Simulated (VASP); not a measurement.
# BaAs: a set of VASP runs

How do the results for BaAs move with the method? The steps: rough relaxation of the start cell, reference run and full relaxation (r2SCAN + D3(BJ), cell expanded, through ASE). The cell is invented: other elements were put on sites of a known structure type. It may not be a known or stable phase.

Calculated with VASP 6.6.1; PBE; plane waves and PAW (Ba_sv, As), in the first sound run; inputs show where later runs differ.

Report form: the programs' logs are mostly left out.

## Step 1: Starting point

Before any relaxation, the start is as follows. It takes space group Pm-3m (No. 221, cubic). The conventional cell has a = 4.025 Å, b = 4.025 Å, c = 4.025 Å, α = 90.00°, β = 90.00°, γ = 90.00°. Nearest to Ba lie 8 As at 3.49 Å. Nearest to As lie 8 Ba at 3.49 Å. Farther neighbours are not listed.

As a file:

```
Ba As
1.0
     4.02459    0.00000    0.00000
     0.00000    4.02459    0.00000
     0.00000    0.00000    4.02459
Ba As
1 1
Cartesian
  0.0000 0.0000 0.0000
  2.0123 2.0123 2.0123
```

## Step 2: Rough relaxation of the start cell

The start is only an estimate, so a cheap relaxation brings it near a minimum before any careful run. PBE, the usual starting point, adds the gradient of the density.

INCAR

```
SYSTEM = BaAs
PREC = Normal
ENCUT = 400
EDIFF = 1E-05
NELM = 60
ISMEAR = -1
SIGMA = 0.05
LREAL = .FALSE.
ALGO = Fast
GGA = PE
NBANDS = 13
LORBIT = 11
LWAVE = .FALSE.
LCHARG = .FALSE.
IBRION = 2
NSW = 40
ISIF = 3
EDIFFG = -0.04
```

POSCAR

```
BaAs
1.0
    4.0245855900      0.0000000000      0.0000000000
    0.0000000000      4.0245855900      0.0000000000
    0.0000000000      0.0000000000      4.0245855900
Ba As
1 1
Direct
    0.0000000000      0.0000000000      0.0000000000
    0.5000000000      0.5000000000      0.5000000000
```

KPOINTS

```
Automatic mesh
0
Gamma
4 4 4
0 0 0
```

Potentials, in the order of the species: Ba_sv and As (PBE family, release 64).

On the command line:

```bash
$ mpirun -np 1 vasp_std
```

Wall time 7.2 s (1 MPI rank of AMD EPYC 7R43, shared host); peak memory 0.09 GiB.

This run has no spin polarisation. Its electron count is odd, so without a moment it is a metal by construction. The k-mesh is coarse for a metal. Harder data sets than Ba_sv exist (the GW ones), and pressures, volumes and forces can shift noticeably with them. This relaxation is a rough one on cheap settings, only to bring the start near its minimum. The run keeps the 48 symmetry operations of its start, so it cannot find a distortion of lower symmetry.

The steps of the relaxation:

| step | energy less that of the first step (eV) | largest force (eV/Å) | pressure (GPa) | volume (Å³) |
| --- | --- | --- | --- | --- |
| 1 | 0.0000 | 0.0000 | 0.58 | 65.19 |
| 2 | -0.0018 | 0.0000 | 0.00 | 66.30 |

| conventional cell, symmetrised | before | after | change |
| --- | --- | --- | --- |
| a (Å) | 4.025 | 4.047 | +0.6 % |
| b (Å) | 4.025 | 4.047 | +0.6 % |
| c (Å) | 4.025 | 4.047 | +0.6 % |
| volume (Å³/atom) | 32.59 | 33.15 | +1.7 % |

The relaxed structure:

```xyz
2
Lattice="4.0474 0.0000 0.0000 0.0000 4.0474 0.0000 0.0000 0.0000 4.0474" Properties=species:S:1:pos:R:3 pbc="T T T"
Ba    0.0000    0.0000    0.0000
As    2.0237    2.0237    2.0237
```

Numbers from this step:

| Quantity | Value |
| --- | --- |
| electrons | 15 |
| bands | 13 |
| irreducible k-points | 10 |
| symmetry operations | 48 |
| free energy (TOTEN) | -8.212 eV |
| energy at zero smearing | -8.196 eV |
| Fermi energy | 2.909 eV |
| pressure | 0.001172 GPa |
| metallic | yes |
| SCF cycles over all ionic steps | 21 |

It ends with forces that vanish by symmetry and a pressure of 0.00 GPa.

## Step 3: Reference run

A single point gives energy, forces and stress at these settings.

INCAR

```
SYSTEM = BaAs
PREC = Accurate
ENCUT = 400
EDIFF = 1E-06
NELM = 100
ISMEAR = -1
SIGMA = 0.05
LREAL = .FALSE.
ALGO = Normal
GGA = PE
NBANDS = 13
LORBIT = 11
LWAVE = .FALSE.
LCHARG = .FALSE.
ISIF = 2
```

POSCAR

```
BaAs
1.0
    4.0473797389      0.0000000000      0.0000000000
    0.0000000000      4.0473797389      0.0000000000
    0.0000000000      0.0000000000      4.0473797389
Ba As
1 1
Direct
    0.0000000000      0.0000000000      0.0000000000
    0.5000000000      0.5000000000      0.5000000000
```

KPOINTS

```
Automatic mesh
0
Gamma
6 6 6
0 0 0
```

On the command line:

```bash
$ mpirun -np 1 vasp_std
```

The job ended after 23 s (1 MPI rank; peak memory 0.12 GiB).

This step gave:

- SCF cycles: 13
- irreducible k-points: 20
- free energy (TOTEN): -8.174 eV
- energy at zero smearing: -8.167 eV
- Fermi energy: 2.685 eV
- pressure: -0.1910 GPa

The pressure is -0.19 GPa and the largest force 0.000 eV/Å.

## Step 4: Full relaxation (r2SCAN + D3(BJ), cell expanded, through ASE)

This step: r2SCAN with D3(BJ); plane waves and PAW (Ba_sv, As); invented cell (VASP 6.6.1).

Properties are meant for the cell that this level of theory prefers, so cell and atoms are relaxed first (ISIF = 3) until forces and stress are small; EDIFFG sets the threshold. r2SCAN adds the kinetic-energy density, costs more than a GGA and is run with LASPH. A dispersion term adds the long-range attraction that semilocal functionals lack. D3 with Becke-Johnson damping keeps a finite attraction at short range.

run.py

```python
import numpy as np
from ase.calculators.vasp import Vasp
from ase import Atoms

atoms = Atoms(['Ba', 'As'],
              cell=[[4.35990766, 0.0, 0.0], [-0.0, 4.35990766, 0.0], [-0.0, 0.0, 4.35990766]],
              scaled_positions=[[0.0, 0.0, 0.0], [0.5, 0.5, 0.5]],
              pbc=True)

calc = Vasp(
    xc='r2scan',
    pp='PBE',
    prec='Accurate',
    encut=400,
    ediff=1e-06,
    nelm=100,
    ismear=0,
    sigma=0.01,
    lreal=False,
    algo='Normal',
    ivdw=12,
    vdw_s6=1.0,
    vdw_s8=0.78981345,
    vdw_a1=0.49484001,
    vdw_a2=5.73083694,
    lasph=True,
    nbands=13,
    lorbit=11,
    lwave=False,
    lcharg=False,
    ibrion=2,
    nsw=60,
    isif=3,
    ediffg=-0.01,
    pp_version='64',
    setups={'Ba': '_sv', 'As': ''},
    kpts=(5, 5, 5),
    gamma=True,
    txt='vasp.out',
)
atoms.calc = calc

print("energy (eV):", round(atoms.get_potential_energy(), 6))
print("Fermi level (eV):", round(calc.get_fermi_level(), 4))
print("forces (eV/A):")
print(np.round(atoms.get_forces(), 4))
print("stress (GPa, Voigt, tension positive):", np.round(atoms.get_stress() * 160.21766, 3))
print("cell (A, degrees):", np.round(atoms.cell.cellpar(), 4))
print("volume (A^3):", round(atoms.get_volume(), 4))
print("positions:")
print(np.round(atoms.get_scaled_positions(), 5))
```

On the command line:

```bash
$ export ASE_VASP_COMMAND="mpirun -np 1 vasp_std"
$ python run.py
```

Run time: 2.4 min. Hardware: 1 MPI rank; peak memory 0.14 GiB.

The PAW data sets were made with PBE, which is usual practice but a small mismatch for other functionals. After so large a change of volume the plane waves of the start cell no longer fit, so the final stress carries a basis-set error.

Step by step:

| step | energy less that of the first step (eV) | largest force (eV/Å) | pressure (GPa) | volume (Å³) |
| --- | --- | --- | --- | --- |
| 1 | 0.0000 | 0.0000 | -6.10 | 82.88 |
| 2 | -0.4400 | 0.0000 | -0.64 | 65.36 |
| 3 | -0.4421 | 0.0000 | -0.04 | 64.37 |

| conventional cell, symmetrised | before | after | change |
| --- | --- | --- | --- |
| a (Å) | 4.360 | 4.008 | -8.1 % |
| b (Å) | 4.360 | 4.008 | -8.1 % |
| c (Å) | 4.360 | 4.008 | -8.1 % |
| volume (Å³/atom) | 41.44 | 32.19 | -22.3 % |

The relaxed structure:

```xyz
2
Lattice="4.0078 0.0000 0.0000 0.0000 4.0078 0.0000 0.0000 0.0000 4.0078" Properties=species:S:1:pos:R:3 pbc="T T T"
Ba    0.0000    0.0000    0.0000
As    2.0039    2.0039    2.0039
```

Numbers from this step:

* irreducible k-points: 10
* free energy (TOTEN): -43.42 eV
* energy at zero smearing: -43.42 eV
* Fermi energy: 2.919 eV
* pressure: -0.03523 GPa
* SCF cycles over all ionic steps: 32

It ends with forces that vanish by symmetry and a pressure of -0.04 GPa.

## Step 5: What came out

| Item | Value |
| --- | --- |
| pressure (PBE, 6×6×6 mesh) | -0.191 GPa |
| relaxed volume (r2SCAN + D3(BJ), 5×5×5 mesh, cell expanded) | 32.19 Å³/atom |
| relaxed conventional cell a, b, c (r2SCAN + D3(BJ), 5×5×5 mesh, cell expanded) | 4.008, 4.008, 4.008 Å |
| space group after relaxing, within 0.02 Å (held by the run) (r2SCAN + D3(BJ), 5×5×5 mesh, cell expanded) | Pm-3m (No. 221) |

**Reading.** Total energies from different functionals or data sets have different zeros and can't be compared. Rough relaxation of the start cell: The cell grew by 1.7 % in volume. Full relaxation (r2SCAN + D3(BJ), cell expanded, through ASE): The cell shrank by 22.3 % in volume. Spin-orbit coupling is left out, and with elements this heavy it would split and shift bands near the Fermi level. The k-sampling is coarse for a metal, so the Fermi level, pressures and the shape of the cell carry errors. With an odd electron count and no spin the cell is a metal by construction. No search among competing phases was made. All values are for a static lattice at zero temperature.

[Lines on the potential files, build, host, timing and source positions are cut from VASP's logs without a mark.]

[Logs are printed without paths, hosts, clocks, repeated set-up lines and the standing remarks that a program may print on its own settings, such as how far it seeks lower states.]

[Hosts, paths, dates, database ids (printed as entryN), source tags and the programs' standing remarks are cut or masked in the printed files.]

[A measured line is paired with the nearest computed mode of its activity, which favours agreement.]

[In band tables of VASP the shares of atoms and orbitals are scaled to a sum of 1 inside the atoms' spheres.]
